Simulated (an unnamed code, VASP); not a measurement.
# Cross-check of P4S6O3 (P2_1/m) between VASP and the unnamed code

Aim: how closely do two programs agree when they are given the same cell, functional and k mesh? Of the first pair: The structure shown is the start of the unnamed-code relaxation below; VASP solves that cell, so the two are compared at the walk's first step.

Program: the unnamed code. Level of theory: plane waves, with VASP 6.6.1 beside it; PBEsol. Results are calculated unless marked as measured.

## Step 1: The structure

It takes space group P2_1/m (No. 11, monoclinic). Conventional cell: a = 6.680 Å, b = 12.459 Å, c = 7.319 Å, α = 90.00°, β = 104.43°, γ = 90.00°. Nearest to P lie 2 O at 1.62 Å and 2 S at 1.88 to 2.07 Å. Nearest to P lie 3 S at 2.13 Å. Nearest to P lie 2 O at 1.61 Å and 2 S at 1.88 to 2.07 Å. Nearest to S lie 1 P at 1.88 Å. S has 1 P at 1.88 Å nearest. Nearest to S lie 2 P at 2.07 to 2.13 Å. Farther neighbours and most contacts between anions are not listed.

## Step 2: unnamed code: relaxation, PBEsol

The unnamed code runs on its default PAW (the set named soft_2) files.

The two programs are compared at the cell with which this relaxation starts, whose forces are those of its first step.

input.yaml reads:

```yaml
crystal:
  lattice:
    - [6.6800835, 0.0, 0.0]
    - [0.0, 12.45937, 0.0]
    - [-1.8241249, 0.0, 7.0878312]
  atoms:
    - { symbol: P, position: [0.18008634, 0.86834569, 0.81867094] }
    - { symbol: P, position: [0.20474123, 0.25, 0.0398134] }
    - { symbol: P, position: [0.81991366, 0.36834569, 0.18132906] }
    - { symbol: P, position: [0.81991366, 0.13165431, 0.18132906] }
    - { symbol: P, position: [0.18008634, 0.63165431, 0.81867094] }
    - { symbol: P, position: [0.7026716, 0.25, 0.82225871] }
    - { symbol: P, position: [0.79525877, 0.75, 0.9601866] }
    - { symbol: P, position: [0.2973284, 0.75, 0.17774129] }
    - { symbol: S, position: [0.28891681, 0.98004436, 0.70041729] }
    - { symbol: S, position: [0.71108319, 0.48004436, 0.29958271] }
    - { symbol: S, position: [0.71108319, 0.01995564, 0.29958271] }
    - { symbol: S, position: [0.28891681, 0.51995564, 0.70041729] }
    - { symbol: S, position: [0.51750979, 0.75, 0.39532296] }
    - { symbol: S, position: [0.48249021, 0.25, 0.60467704] }
    - { symbol: S, position: [0.87087961, 0.88617841, 0.81497703] }
    - { symbol: S, position: [0.87087961, 0.61382159, 0.81497703] }
    - { symbol: S, position: [0.12912039, 0.11382159, 0.18502297] }
    - { symbol: S, position: [0.99260961, 0.25, 0.76948038] }
    - { symbol: S, position: [0.00739039, 0.75, 0.23051962] }
    - { symbol: S, position: [0.12912039, 0.38617841, 0.18502297] }
    - { symbol: O, position: [0.29806617, 0.65011236, 0.03748005] }
    - { symbol: O, position: [0.80168101, 0.25, 0.26651314] }
    - { symbol: O, position: [0.29806617, 0.84988764, 0.03748005] }
    - { symbol: O, position: [0.70193383, 0.34988764, 0.96251995] }
    - { symbol: O, position: [0.70193383, 0.15011236, 0.96251995] }
    - { symbol: O, position: [0.19831899, 0.75, 0.73348686] }
basis:
  ecutwfc: 420
  xc_grid: 2
hamiltonian:
  xc: pbesol
kpoints:
  mp_grid: { grid: [4, 3, 4] }
scf:
  occupations: { method: fermi_dirac, width: 0.01 }
  max_iter: 150
output:
  forces: true
  stress: true
relax:
  f_tol: 0.01
  max_steps: 60
  cell: {}
checkpoint:
  write: "../pbesol.run"
  compress: false
  write_wavefunctions: false
  write_every: 100000
```

Command:

```
$ dft run input.yaml --threads 1 --pin off --max-ram 2355MiB --backend cpu --events-out ev --progress --plain --runs-dir out
```

Numbers of over 12 decimals in the logs are rounded to 6 here.

The log of the run:

```text
Engine: dft, aarch64-unknown-linux-gnu
Pseudopotentials: kind: paw
Pseudopotential: P, paw, valence charge 5, recommended cutoff 420 eV (normal), P.paw
Pseudopotential: S, paw, valence charge 6, recommended cutoff 420 eV (normal), S.paw
Pseudopotential: O, paw, valence charge 6, recommended cutoff 420 eV (normal), O.paw
Functional definition: PBEsol
  exchange = pbesol_x
  correlation = pbesol_c
Crystal: 26 atoms, lattice volume = 589.918 Å³
Basis set: ecut = 420 eV, 11533 PW (Γ), exchange–correlation on 90×180×100 points (8 copies of the dense FFT grid, shifted against one another)
Bands: 100, of which v1, the nominal top of the filled ones, is band 74 counted from 1 (73 counted from 0)
Symmetry: 4 space group operations
Space group: P21/m (ITA 11), of the structure as read, at distance tolerance 8.4e-5 Å
k-points: 20 of 48
Non-local potential: P, projectors of the file, l = 0: 2, l = 1: 2, l = 2: 2
Non-local potential: S, projectors of the file, l = 0: 2, l = 1: 2, l = 2: 2
Non-local potential: O, projectors of the file, l = 0: 2, l = 1: 2, l = 2: 1
PAW form: soft (Blöchl's): semilocal exchange-correlation on the pseudo side does not see the compensation charge
PAW frozen core: P, regenerated for the run's functional, and the local potential with it (the file was generated under x = pbe(κ = 0.804, μ = 0.219515), c = pbe(β = 0.066725))
PAW frozen core: S, regenerated for the run's functional, and the local potential with it (the file was generated under x = pbe(κ = 0.804, μ = 0.219515), c = pbe(β = 0.066725))
PAW frozen core: O, regenerated for the run's functional, and the local potential with it (the file was generated under x = pbe(κ = 0.804, μ = 0.219515), c = pbe(β = 0.066725))
PAW one-centre angular grid: P, 110 points (default); XC on 64 Gauss nodes
PAW one-centre angular grid: S, 110 points (default); XC on 64 Gauss nodes
PAW one-centre angular grid: O, 110 points (default); XC on 64 Gauss nodes
Initial density: superposition of atomic densities (neutral atoms: chi_scale 0, normalization atom), corrected by the library's trained network
Initial wavefunctions: pseudopotential atomic-orbital guess
Functional: x = pbesol(κ = 0.804, μ = 0.123457), c = pbesol(β = 0.046)
SCF iter   1: F=—  HF=-19908.565303 eV  |F-HF|=—  |Δ(HF+E_count)|=         —  Δρ=6.95e-3  dr2=2.43e-1  ethr=1.77e-3  ⟨swp⟩=8.2  Hψ=11121  notcnv=0  defer=119
preconditioner: auto → Resta (q_TF=auto, 2.167 Å⁻¹)  ε∞=3.8  [insulator: Δε(μ)=3.147 eV  Ē_g=10.683 eV  σ=0.010 eV  W_gap=1.00  n_scr=96 (ndim 8)  ℏωp=17.8 eV  f_vac=0.089  D(μ)=0.00/eV (n_scr^D=0)  ε∞_Penn≈3.8]
SCF iter   2: F=—  HF=-19908.510939 eV  |F-HF|=—  |Δ(HF+E_count)|=   5.44e-2  Δρ=2.29e-3  dr2=3.13e-2  ethr=1.64e-4  ⟨swp⟩=2.8  Hψ=3563  notcnv=0  defer=400
SCF iter   3: F=—  HF=-19908.508999 eV  |F-HF|=—  |Δ(HF+E_count)|=   1.94e-3  Δρ=1.05e-3  dr2=5.93e-3  ethr=2.12e-5  ⟨swp⟩=4.0  Hψ=3661  notcnv=0  defer=400
SCF iter   4: F=—  HF=-19908.509413 eV  |F-HF|=—  |Δ(HF+E_count)|=   4.14e-4  Δρ=2.84e-4  dr2=6.02e-4  ethr=4.01e-6  ⟨swp⟩=2.1  Hψ=2797  notcnv=0  defer=400
SCF iter   5: F=—  HF=-19908.509746 eV  |F-HF|=—  |Δ(HF+E_count)|=   3.33e-4  Δρ=9.64e-5  dr2=7.41e-5  ethr=4.07e-7  ⟨swp⟩=2.0  Hψ=2704  notcnv=0  defer=400
SCF iter   6: F=—  HF=-19908.510035 eV  |F-HF|=—  |Δ(HF+E_count)|=   2.89e-4  Δρ=3.29e-5  dr2=1.07e-5  ethr=5.00e-8  ⟨swp⟩=3.1  Hψ=3421  notcnv=0  defer=400
SCF iter   7: F=—  HF=-19908.510043 eV  |F-HF|=—  |Δ(HF+E_count)|=   7.52e-6  Δρ=9.85e-6  dr2=7.06e-7  ethr=7.22e-9  ⟨swp⟩=2.9  Hψ=3037  notcnv=0  defer=400
SCF iter   8: F=—  HF=-19908.510043 eV  |F-HF|=—  |Δ(HF+E_count)|=   9.52e-7  Δρ=5.03e-6  dr2=1.63e-7  ethr=6.76e-11  ⟨swp⟩=6.0  Hψ=8206  notcnv=0
SCF iter   9: F=-19908.510044 eV  HF=-19908.510044 eV  |F-HF|=4.30e-9  |Δ(HF+E_count)|=   9.76e-8  Δρ=2.51e-6  dr2=3.31e-8  ethr=6.76e-11  ⟨swp⟩=5.0  Hψ=7434  notcnv=0
SCF 1 converged in 9 iterations: F = -19908.510044 eV  dr2 = 3.31e-8
  greatest PAW one-centre occupation: 0.870 electrons in one spin orbital (limit 2), on the S atom at site 11 (counted from 0), in its partial waves of l = 0
relax step   1: F+E_penalty+E_count = -19908.51004358 eV  Δ(F+E_penalty+E_count) = +0.000e0 eV  max|allowed force component| = 4.056e-1 eV/Å  Δτ_max = 0.0000 Å  P = +1.406 GPa  Ω = 589.918 Å³  (9 SCF iters, dr2 threshold 1.00e-7 eV, accepted)
[...]
relax step   6: F+E_penalty+E_count = -19908.57322621 eV  Δ(F+E_penalty+E_count) = -2.047e-4 eV  max|allowed force component| = 6.314e-3 eV/Å  Δτ_max = 0.0041 Å  P = -0.008 GPa  Ω = 593.949 Å³  energy of the carried Pulay correction = -3.439e-3 eV  (6 SCF iters, dr2 threshold 9.72e-8 eV, accepted)
[...]
relax step   7: F+E_penalty+E_count = -19908.57665588 eV  Δ(F+E_penalty+E_count) = -3.430e-3 eV  max|allowed force component| = 6.300e-3 eV/Å  Δτ_max = 0.0000 Å  P = +0.004 GPa  Ω = 593.949 Å³  stress off target by 2.15e-2 GPa  SCF on the basis re-selected at this cell (its energy is not comparable with the rows above)  (6 SCF iters)
basis re-selected at this cell: Δ(F+E_penalty+E_count) = -3.430e-3 eV, ΔP = +0.012 GPa vs the last step (what re-selecting the basis moved, of the pressure what is left beyond the Pulay correction that the steps carried, after the strain that the cell walked since its last selection, with what the two solves' SCF thresholds leave and, on support functions, any second-order correction that the steps lacked; it is no m [...]
SCF converged after 6 iterations
Free energy (F): -19908.576656 eV
Harris-Foulkes:  -19908.576656 eV  (|F-HF|=1.16e-10)
Internal energy: -19908.576656 eV  (E = F + TS)
E sigma→0 (E₀):  -19908.576656 eV
Fermi energy:    3.537036 eV
--- Per-component energies (eV) ---
  E_band       = -714.922659
  E_kinetic    = 2929.017295
  E_local      = -8269.732022  (includes V_loc(G=0)·N_el)
  E_nonlocal   = 894.998766
  E_hartree    = 3081.162771
  E_xc         = -2078.332046
  E_vxc        = -2093.509602  (∫ρ·V_xc dr)
  E_paw        = -12358.597597  (= ΣΔE_a)
  E_vpaw       = -338.037712  (= ΣTr[D̂ρ^β])
  E_aug_tail   = 0.014953  (compensation charges beyond the density's cutoff)
  E_ewald      = -4108.432664
  E_core_change = 1.323888  (= ΣΔE_core)
  E_smearing   = -0.000000  (= −TS)
  E_closure    = -0.000000  (closes the sum)
  Σ components = -19908.576656   (vs F -19908.576656, Δ=0.00e0)
--- Forces (eV/Å), atoms counted from 1 ---
  atom   1  P     -0.00177590    -0.00195514    -0.00221980
  atom   2  P     -0.00352446     0.00000000    -0.00508337
  atom   3  P      0.00177590    -0.00195514     0.00221980
  atom   4  P      0.00177590     0.00195514     0.00221980
  atom   5  P     -0.00177590     0.00195514    -0.00221980
  atom   6  P      0.00336908    -0.00000000     0.00528100
  atom   7  P      0.00352446    -0.00000000     0.00508337
  atom   8  P     -0.00336908     0.00000000    -0.00528100
  atom   9  S     -0.00485711    -0.00029450    -0.00079033
  atom  10  S      0.00485711    -0.00029450     0.00079033
  atom  11  S      0.00485711     0.00029450     0.00079033
  atom  12  S     -0.00485711     0.00029450    -0.00079033
  atom  13  S     -0.00130845     0.00000000     0.00078104
  atom  14  S      0.00130845     0.00000000    -0.00078104
  atom  15  S      0.00053950     0.00370855    -0.00031058
  atom  16  S      0.00053950    -0.00370855    -0.00031058
  atom  17  S     -0.00053950    -0.00370855     0.00031058
  atom  18  S     -0.00506169     0.00000000    -0.00334037
  atom  19  S      0.00506169    -0.00000000     0.00334037
  atom  20  S     -0.00053950     0.00370855     0.00031058
  atom  21  O      0.00329181     0.00439896    -0.00107895
  atom  22  O     -0.00210086     0.00000000    -0.00629992
  atom  23  O      0.00329181    -0.00439896    -0.00107895
  atom  24  O     -0.00329181    -0.00439896     0.00107895
  atom  25  O     -0.00329181     0.00439896     0.00107895
  atom  26  O      0.00210086    -0.00000000     0.00629992
  max |Σ_I F_I| component: 2.17e-18 eV/Å
--- Stress (GPa, compression-positive) ---
       -0.011777       0.000000      -0.003698
        0.000000       0.002798      -0.000000
       -0.003698      -0.000000       0.021100
  P = ⅓ Tr σ = 0.0040 GPa (0.040 kbar)
--- Relaxed structure (6 steps of the walk, 6 accepted, 1 SCFs on fresh bases) ---
  F+E_penalty+E_count = -19908.57665588 eV   max|allowed force component| = 6.300e-3 eV/Å   (the final SCF, on the basis selected at the relaxed cell)
  cell:  # Å, volume = 593.9486 Å³
    - [6.610614, 0.0, -0.00399549]
    - [0.0, 12.515222, 0.0]
    - [-1.809394, 0.0, 7.180170]
  atoms:
    - { symbol: P, position: [0.179925, 0.868281, 0.818628] }
    - { symbol: P, position: [0.208050, 0.250000, 0.037059] }
    - { symbol: P, position: [0.820075, 0.368281, 0.181372] }
    - { symbol: P, position: [0.820075, 0.131719, 0.181372] }
    - { symbol: P, position: [0.179925, 0.631719, 0.818628] }
    - { symbol: P, position: [0.699735, 0.250000, 0.825637] }
    - { symbol: P, position: [0.791950, 0.750000, 0.962941] }
    - { symbol: P, position: [0.300265, 0.750000, 0.174363] }
    - { symbol: S, position: [0.288440, 0.980836, 0.699814] }
    - { symbol: S, position: [0.711560, 0.480836, 0.300186] }
    - { symbol: S, position: [0.711560, 0.019164, 0.300186] }
    - { symbol: S, position: [0.288440, 0.519164, 0.699814] }
    - { symbol: S, position: [0.525327, 0.750000, 0.389828] }
    - { symbol: S, position: [0.474673, 0.250000, 0.610172] }
    - { symbol: S, position: [0.867367, 0.885831, 0.817564] }
    - { symbol: S, position: [0.867367, 0.614169, 0.817564] }
    - { symbol: S, position: [0.132633, 0.114169, 0.182436] }
    - { symbol: S, position: [0.992478, 0.250000, 0.770492] }
    - { symbol: S, position: [0.00752151, 0.750000, 0.229508] }
    - { symbol: S, position: [0.132633, 0.385831, 0.182436] }
    - { symbol: O, position: [0.302461, 0.649232, 0.035948] }
    - { symbol: O, position: [0.799396, 0.250000, 0.267650] }
    - { symbol: O, position: [0.302461, 0.850768, 0.035948] }
    - { symbol: O, position: [0.697539, 0.350768, 0.964052] }
    - { symbol: O, position: [0.697539, 0.149232, 0.964052] }
    - { symbol: O, position: [0.200604, 0.750000, 0.732350] }
```

It took 8 min on 1 thread of Arm Neoverse V2, shared host; peak memory 1.2 GiB.

[end of part 1 of 3]

[Lines on the potential files, build, host, timing and source positions are cut from VASP's logs without a mark.]

[Logs are printed without paths, hosts, clocks, repeated set-up lines and the standing remarks that a program may print on its own settings, such as how far it seeks lower states.]

[Hosts, paths, dates, database ids (printed as entryN), source tags and the programs' standing remarks are cut or masked in the printed files.]

[VASP runs that did not converge can be left out without a line of their own.]
